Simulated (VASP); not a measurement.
A run of VASP 6.6.1:

File INCAR:

```
  PREC = Accurate
  ENCUT = 600
  EDIFF = 1E-6
  ISMEAR = -1
  SIGMA = 0.05
  LREAL = F
  LASPH = T
  NELM = 150
  ALGO = Normal
  ISIF = 3
  LWAVE = F
  LCHARG = F
  ISPIN = 2
  MAGMOM = 3 0.6 0.6 0.6 0
  LORBIT = 11
  LMAXMIX = 6
  GGA = PE
  IBRION = 2
  NSW = 60
  EDIFFG = -0.01
```

The input KPOINTS:

```
regular mesh
0
Gamma
  6 6 6
```

File POSCAR:

```
NdBRh3
1.0
    4.2100000000      0.0000000000      0.0000000000
    0.0000000000      4.2100000000      0.0000000000
    0.0000000000      0.0000000000      4.2100000000
Nd Rh B
1 3 1
Direct
    0.0000000000      0.0000000000      0.0000000000
    0.5000000000      0.5000000000      0.0000000000
    0.5000000000      0.0000000000      0.5000000000
    0.0000000000      0.5000000000      0.5000000000
    0.5000000000      0.5000000000      0.5000000000
```

Potentials or basis: VASP PAW PBE potentials, release 64 (Nd_3, Rh_pv, B), 4f in core.

Launch:

```console
$ cat potpaw_PBE.64/Nd_3/POTCAR potpaw_PBE.64/Rh_pv/POTCAR potpaw_PBE.64/B/POTCAR > POTCAR
$ mpirun -np 1 vasp_std > vasp.out
```

Hardware: 1 thread of Intel(R) Xeon(R) Platinum 8488C (Sapphire Rapids), on a shared host.

Task: How long does it take, and how much memory?

Result: Run time: 3.3 min on 1 thread of Intel(R) Xeon(R) Platinum 8488C (Sapphire Rapids) (shared host), peak memory 0.31 GiB. Counts: scf iterations 34, k points 20, ion steps 3.
